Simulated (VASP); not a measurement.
# MnIr (P4/mmm) in VASP: notebook, part 4 of 4

VASP 6.6.1. The steps go on from the part before.

### 5 Single point, PBEsol (volume scaled by 0.9)

Input file INCAR:

```
ALGO = Normal
EDIFF = 1E-6
ENCUT = 520
GGA = PS
ISIF = 2
ISMEAR = -1
LASPH = True
LCHARG = True
LELF = True
LREAL = False
LVHAR = True
LWAVE = False
NBANDS = 18
NELM = 100
PREC = Accurate
SIGMA = 0.03
```

Input file KPOINTS:

```
k-points
0
Gamma
  14 14 11
```

Input file POSCAR:

```
MnIr
1.0
    2.6318242709      0.0000000000      0.0000000000
    0.0000000000      2.6318242709      0.0000000000
    0.0000000000      0.0000000000      3.5172778281
Mn Ir
1 1
Direct
    0.5000000000      0.5000000000      0.5000000000
    0.0000000000      0.0000000000      0.0000000000
```

Potentials or basis: VASP PAW PBE potentials, release 64 (Mn_pv, Ir).

On the command line:

```bash
cat potpaw_PBE.64/Mn_pv/POTCAR potpaw_PBE.64/Ir/POTCAR > POTCAR
mpirun -np 1 vasp_std > vasp.out
```

OUTCAR:

```text
EDIFF = 1E-6
   ENCUT = 520
   GGA = PS
   ISIF = 2
   ISMEAR = -1
   LASPH = True
   LREAL = False
   NELM = 100
   PREC = Accurate

 ion  position               nearest neighbor table
   1  0.500  0.500  0.500-   2 2.56   2 2.56   2 2.56   2 2.56   2 2.56   2 2.56   2 2.56   2 2.56

   2  0.000  0.000  0.000-   1 2.56   1 2.56   1 2.56   1 2.56   1 2.56   1 2.56   1 2.56   1 2.56

  LATTYP: Found a simple tetragonal cell.
 ALAT       =     2.6318242709
 C/A-ratio  =     1.3364409877

  Lattice vectors:

 A1 = (   2.6318242709,   0.0000000000,   0.0000000000)
 A2 = (   0.0000000000,   2.6318242709,   0.0000000000)
 A3 = (   0.0000000000,   0.0000000000,   3.5172778281)

Analysis of symmetry for initial positions (statically):
=====================================================================
 Subroutine PRICEL returns:
 Original cell was already a primitive cell.

 Routine SETGRP: Setting up the symmetry group for a
 simple tetragonal supercell.

 Subroutine GETGRP returns: Found 16 space group operations
 (whereof 16 operations were pure point group operations)
 out of a pool of 16 trial point group operations.

The static configuration has the point symmetry D_4h.

Analysis of symmetry for dynamics (positions and initial velocities):
=====================================================================
 Subroutine PRICEL returns:
 Original cell was already a primitive cell.

 Routine SETGRP: Setting up the symmetry group for a
 simple tetragonal supercell.

 Subroutine GETGRP returns: Found 16 space group operations
 (whereof 16 operations were pure point group operations)
 out of a pool of 16 trial point group operations.

The dynamic configuration has the point symmetry D_4h.

 Subroutine INISYM returns: Found 16 space group operations
 (whereof 16 operations are pure point group operations),
 and found     1 'primitive' translations

----------------------------------------------------------------------------------------

                                     Primitive cell

  volume of cell :      24.3624

  direct lattice vectors                    reciprocal lattice vectors
     2.631824271  0.000000000  0.000000000     0.379964579  0.000000000  0.000000000
     0.000000000  2.631824271  0.000000000     0.000000000  0.379964579  0.000000000
     0.000000000  0.000000000  3.517277828     0.000000000  0.000000000  0.284310779

  length of vectors
     2.631824271  2.631824271  3.517277828     0.379964579  0.379964579  0.284310779

  position of ions in fractional coordinates (direct lattice)
     0.500000000  0.500000000  0.500000000
     0.000000000  0.000000000  0.000000000

  ion indices of the primitive-cell ions
   primitive index   ion index
                 1           1
                 2           2

----------------------------------------------------------------------------------------

 KPOINTS: k-points

Automatic generation of k-mesh.
 Grid dimensions read from file:
 generate k-points for:   14   14   11

 Generating k-lattice:

  Cartesian coordinates                     Fractional coordinates (reciprocal lattice)
     0.027140327  0.000000000  0.000000000     0.071428571  0.000000000  0.000000000
     0.000000000  0.027140327  0.000000000     0.000000000  0.071428571  0.000000000
     0.000000000  0.000000000  0.025846434     0.000000000  0.000000000  0.090909091

  Length of vectors
     0.027140327  0.027140327  0.025846434

  Shift w.r.t. Gamma in fractional coordinates (k-lattice)
     0.000000000  0.000000000  0.000000000

 Subroutine IBZKPT returns following result:
 ===========================================

 Found    216 irreducible k-points:

 Following reciprocal coordinates:
            Coordinates               Weight
  0.000000  0.000000  0.000000      1.000000
  0.071429  0.000000  0.000000      4.000000
  0.142857  0.000000  0.000000      4.000000
  0.214286  0.000000  0.000000      4.000000
  0.285714  0.000000  0.000000      4.000000
  0.357143  0.000000  0.000000      4.000000
[... 16 lines left out ...]
  0.285714  0.214286  0.000000      8.000000
  0.357143  0.214286  0.000000      8.000000
 [... further k-points ...]
   k-points           NKPTS =    216   k-points in BZ     NKDIM =    216   number of bands    NBANDS=     18
   number of dos      NEDOS =    301   number of ions     NIONS =      2
   total plane-waves  NPLWV =  11200
   dimension x,y,z NGX =    20 NGY =   20 NGZ =   28
   dimension x,y,z NGXF=    40 NGYF=   40 NGZF=   56
   ions per type =               1   1
   NGX,Y,Z   is equivalent  to a cutoff of  12.63, 12.63, 13.23 a.u.
   NGXF,Y,Z  is equivalent  to a cutoff of  25.27, 25.27, 26.47 a.u.
 SYSTEM =  unknown system
   PREC   = accura    normal or accurate (medium, high low for compatibility)
   ISTART =      0    job   : 0-new  1-cont  2-samecut
   ICHARG =      2    charge: 1-file 2-atom 10-const
   ISPIN  =      1    spin polarized calculation?
   LNONCOLLINEAR =      F non collinear calculations
   LSORBIT =      F    spin-orbit coupling
   LASPH  =      T    aspherical Exc in radial PAW
   ENCUT  =  520.0 eV  38.22 Ry    6.18 a.u.   4.89  4.89  6.54*2*pi/ulx,y,z
   NELM   =    100;   NELMIN=  2; NELMDL= -5     # of ELM steps
   EDIFF  = 0.1E-05   stopping-criterion for ELM
   LREAL  =      F    real-space projection
   EDIFFG = 0.1E-04   stopping-criterion for IOM
   NSW    =      0    number of steps for IOM
   IBRION =     -1    ionic relax: 0-MD 1-quasi-New 2-CG
   NFREE  =      0    steps in history (QN), initial steepest desc. (CG)
   ISIF   =      2    stress and relaxation
   ISYM   =      2    0-nonsym 1-usesym 2-fastsym
   POTIM  = 0.5000    time-step for ionic-motion
   TEBEG  =    0.0;   TEEND  =   0.0 temperature during run
   PSTRESS=    0.0 pullay stress
   NELECT =      22.0000    total number of electrons
   NUPDOWN=      -1.0000    fix difference up-down
   EMIN   =  10.00;   EMAX   =-10.00  energy-range for DOS
   EFERMI =   0.00;   METHOD = LEGACY
   ISMEAR =    -1;   SIGMA  =   0.03  broadening in eV -4-tet -1-fermi 0-gaus
   EFERMI_NEDOS =   21; number of points for ismear=-14 and -15
   IALGO  =     38    algorithm
   IMIX   =      4    mixing-type and parameters
     AMIX     =   0.40;   BMIX     =  1.00
     AMIX_MAG =   1.60;   BMIX_MAG =  1.00
  volume/ion in A,a.u.               =      12.18        82.20
  Fermi-wavevector in a.u.,A,eV,Ry     =   1.582373  2.990252 34.067693  2.503905
  Thomas-Fermi vector in A             =   2.682306
   LORBIT       =      0    0 simple, 1 ext, 2 COOP (PROOUT), +10 PAW based schemes
   GGA     = PS    functional components
   LHFCALC =     F    Hartree Fock is set to
   AEXX    =    0.0000 exact exchange contribution
   IVDW    =     0    specifies the selected vdW correction
   LEPSILON=     F    determine dielectric tensor
   LRPA    =     F    only Hartree local field effects (RPA)
 non-spin polarized calculation
  energy-cutoff  :      520.00
  volume of cell :       24.36
 maximum number of plane-waves:       676
 NGX is ok and might be reduce to    20
   NGX =  9   NGY =  9   NGZ = 13

 number of electron      22.0000001 magnetization

 Free energy of the ion-electron system (eV)
  ---------------------------------------------------
  ext. energy  EPLUGINS =         0.00000000
  ---------------------------------------------------
  free energy    TOTEN  =       -19.76857824 eV

  energy without entropy =      -19.75919881  energy(sigma->0) =      -19.76388852

 E-fermi :  10.5714     XC(G=0): -14.2618

 val. band max:       10.5654405686   @ k =   0.0000   0.0000   0.3636
 cond. band min:      10.5762309729   @ k =   0.3571   0.2857   0.1818
 fundamental gap:      0.0107904043
 Fermi energy:        10.5713877544

 k-point     1 :       0.0000    0.0000    0.0000
  band No.  band energies     occupation
      1     -37.4621      2.00000
      2     -37.2610      2.00000
      3     -37.2610      2.00000
      4       0.3602      2.00000
      5       3.7731      2.00000
      6       3.8640      2.00000
[... 10 lines left out ...]
     17      23.4944      0.00000
     18      24.1520      0.00000

 k-point     2 :       0.0714    0.0000    0.0000
  band No.  band energies     occupation
      1     -37.4615      2.00000
      2     -37.2729      2.00000
      3     -37.2602      2.00000
      4       0.5158      2.00000
      5       3.8583      2.00000
      6       3.9853      2.00000
[... 10 lines left out ...]
     17      23.8258      0.00000
     18      24.2151      0.00000
[... 442 lines left out ...]
 k-point    24 :       0.3571    0.2143    0.0000
  band No.  band energies     occupation
      1     -37.4416      2.00000
      2     -37.4413      2.00000
      3     -37.3340      2.00000
      4       4.0156      2.00000
      5       5.2728      2.00000
      6       5.6657      2.00000
[... 10 lines left out ...]
     17      22.7878      0.00000
     18      24.4025      0.00000

 [... further k-points ...]
[... 5 lines left out ...]
  --------------------------------------------------------------------------------------
  -------------------------------------------------------------------------------------
  Total        0.0733214      0.0733214      1.4975954      0.0000000      0.0000000      0.0000000
  in kB        4.8219287      4.8219287     98.4882974      0.0000000      0.0000000      0.0000000
  external PRESSURE =      36.0440516 kB  Pullay stress =       0.0000000 kB

 VOLUME and BASIS-vectors are now :
 -----------------------------------------------------------------------------
  energy-cutoff  :      520.00
  volume of cell :       24.36
      direct lattice vectors                 reciprocal lattice vectors
     2.631824271  0.000000000  0.000000000     0.379964579  0.000000000  0.000000000
     0.000000000  2.631824271  0.000000000     0.000000000  0.379964579  0.000000000
     0.000000000  0.000000000  3.517277828     0.000000000  0.000000000  0.284310779

 POSITION                                       TOTAL-FORCE (eV/Angst)
 -----------------------------------------------------------------------------------
      1.31591      1.31591      1.75864         0.000000      0.000000      0.000000
      0.00000      0.00000      0.00000         0.000000      0.000000      0.000000
 -----------------------------------------------------------------------------------
    total drift:                               -0.000000      0.000000      0.000000

  FREE ENERGIE OF THE ION-ELECTRON SYSTEM (eV)
  ---------------------------------------------------
  free  energy   TOTEN  =       -19.7685782381 eV

  energy  without entropy=      -19.7591988088  energy(sigma->0) =      -19.76388852
```

OSZICAR:

```text
N       E                     dE             d eps       ncg     rms          rms(c)
DAV:   1     0.193586607377E+03    0.19359E+03   -0.12424E+04  7872   0.148E+03
DAV:   2    -0.158729988933E+02   -0.20946E+03   -0.20097E+03  7794   0.394E+02
DAV:   3    -0.222818320756E+02   -0.64088E+01   -0.63430E+01  8554   0.823E+01
DAV:   4    -0.223534622144E+02   -0.71630E-01   -0.71603E-01  8908   0.809E+00
DAV:   5    -0.223549977888E+02   -0.15356E-02   -0.15355E-02  8780   0.125E+00    0.225E+01
DAV:   6    -0.251483132324E+02   -0.27933E+01   -0.50238E+01  8184   0.642E+01    0.272E+01
DAV:   7    -0.202535535852E+02    0.48948E+01   -0.44777E+01  8882   0.626E+01    0.722E+00
DAV:   8    -0.197980621184E+02    0.45549E+00   -0.16383E+00  8350   0.119E+01    0.148E+00
DAV:   9    -0.197731698569E+02    0.24892E-01   -0.83361E-02  9036   0.221E+00    0.553E-01
DAV:  10    -0.197689557666E+02    0.42141E-02   -0.43660E-03  8276   0.713E-01    0.175E-01
DAV:  11    -0.197685773546E+02    0.37841E-03   -0.82222E-04  9334   0.244E-01    0.495E-02
DAV:  12    -0.197685786240E+02   -0.12695E-05   -0.27241E-05  8374   0.488E-02    0.973E-03
DAV:  13    -0.197685782381E+02    0.38592E-06   -0.34578E-06  6062   0.195E-02
   1 F= -.19768578E+02 E0= -.19763889E+02  d E =-.937943E-02
```

stdout:

```text
POSCAR found type information on POSCAR MnIr
 POSCAR found :  2 types and       2 ions
 scaLAPACK will be used
 -----------------------------------------------------------------------------
|                                                                             |
|                                                                             |
|     You enforced a specific xc type in the INCAR file but a different       |
|     I HOPE YOU KNOW WHAT YOU ARE DOING!                                     |
|                                                                             |
 -----------------------------------------------------------------------------

 LDA part: xc-table for (Slater+PW92), standard interpolation
 POSCAR, INCAR and KPOINTS ok, starting setup
 FFT: planning ... GRIDC
 FFT: planning ... GRID_SOFT
 FFT: planning ... GRID
 WAVECAR not read
 entering main loop
```

It took 67 s on 1 thread of Intel Xeon Platinum 8488C (Sapphire Rapids), shared host; peak memory 0.22 GiB.

What came out:

```
Free energy            : -19.7686 eV
Pressure               : 3.6 GPa
Band gap on the k mesh : zero (band 11 reaches 12.60 eV, above the bottom of band 12 at 9.99 eV)
```

Stress tensor (GPa, compression positive):
```
0.48 0.00 0.00
0.00 0.48 0.00
0.00 0.00 9.85
```

Levels at points of the mesh, in eV from the Fermi level:
| k point | band 9 | band 10 | band 11 | band 12 | band 13 | band 14 |
| --- | --- | --- | --- | --- | --- | --- |
| (0.00, 0.00, 0.00) | -1.51 | -0.53 | 0.25 | 1.45 | 1.90 | 1.90 |
| (0.50, 0.00, 0.00) | -2.14 | -2.12 | -0.77 | -0.58 | -0.10 | 2.54 |
| (0.50, 0.50, 0.00) | 1.34 | 1.59 | 2.03 | 2.03 | 2.17 | 2.17 |

Caveat: the PAW data sets were made with another functional, which shifts forces and pressure a little; spin-orbit coupling is left out, which moves the levels of the heavy elements.

### 6 Single point, PBEsol (volume scaled by 0.95)

Input file INCAR:

```
SYSTEM = MnIr
ALGO = Normal ; EDIFF = 1E-7
ENCUT = 520 ; GGA = PS
ISIF = 2 ; ISMEAR = -1
LASPH = .True. ; LCHARG = .False.
LREAL = .False. ; LWAVE = .False.
NBANDS = 18 ; NELM = 60
PREC = Accurate ; SIGMA = 0.03
```

Input file KPOINTS:

```
k-points
0
Gamma
  14 14 11
  0 0 0
```

Input file POSCAR:

```
MnIr
1.0
    2.6796860763      0.0000000000      0.0000000000
    0.0000000000      2.6796860763      0.0000000000
    0.0000000000      0.0000000000      3.5812423066
Mn Ir
1 1
Direct
    0.5000000000      0.5000000000      0.5000000000
    0.0000000000      0.0000000000      0.0000000000
```

Potentials or basis: VASP PAW PBE potentials, release 64 (Mn_pv, Ir).

On the command line:

```bash
cat potpaw_PBE.64/Mn_pv/POTCAR potpaw_PBE.64/Ir/POTCAR > POTCAR
mpirun -np 1 vasp_std > vasp.out
```

It took 53 s on 1 thread of Intel Xeon Platinum 8488C (Sapphire Rapids), shared host; peak memory 0.22 GiB.

It converged, with:

| Property | Result |
| --- | --- |
| Free energy | -19.7211 eV |
| Pressure | -13.9 GPa |
| Band gap on the k mesh | zero (band 11 reaches 11.58 eV, above the bottom of band 12 at 9.20 eV) |

Stress tensor (GPa, compression positive):
```
-16.98   0.00   0.00
  0.00 -16.98   0.00
  0.00   0.00  -7.87
```

Levels at points of the mesh, in eV from the Fermi level:
```csv
k point,band 7,band 8,band 9,band 10,band 11,band 12,band 13,band 14,band 15,band 16
"(0.00, 0.00, 0.00)",-2.48,-2.48,-1.39,-0.51,0.22,1.31,1.73,1.73,3.33,12.52
"(0.50, 0.00, 0.00)",-3.74,-2.10,-1.98,-1.92,-0.74,-0.53,-0.08,2.34,3.53,12.32
"(0.50, 0.50, 0.00)",-5.46,1.11,1.23,1.44,1.85,1.85,2.01,2.08,2.08,9.62
```

Caveat: the PAW data sets were made with another functional, which shifts forces and pressure a little; spin-orbit coupling is left out, which moves the levels of the heavy elements. Spin polarisation is off, so any magnetic state and its effect on volume and gap are missing.

### 7 Summary

```tsv
cell	gap on the mesh (eV)	pressure (GPa)
a = 2.443, b = 2.443, c = 3.265 Å, 2 atoms	none	141.0
a = 2.530, b = 2.530, c = 3.382 Å, 2 atoms	none	60.4
a = 2.582, b = 2.582, c = 3.451 Å, 2 atoms	none	27.5
a = 2.632, b = 2.632, c = 3.517 Å, 2 atoms	none	3.6
a = 2.680, b = 2.680, c = 3.581 Å, 2 atoms	none	-13.9
```

Alike in all rows: task single point; level PBEsol; potentials or basis VASP PAW PBE potentials, release 64 (Mn_pv, Ir); no spin polarisation; k mesh 14 × 14 × 11; cutoff (eV) 520; smearing fermi-dirac 0.03 eV.

Caveats: the PAW data sets were made with another functional, which shifts forces and pressure a little; spin-orbit coupling is left out, which moves the levels of the heavy elements.

Absolute energies hang on the potentials; compare differences alone.
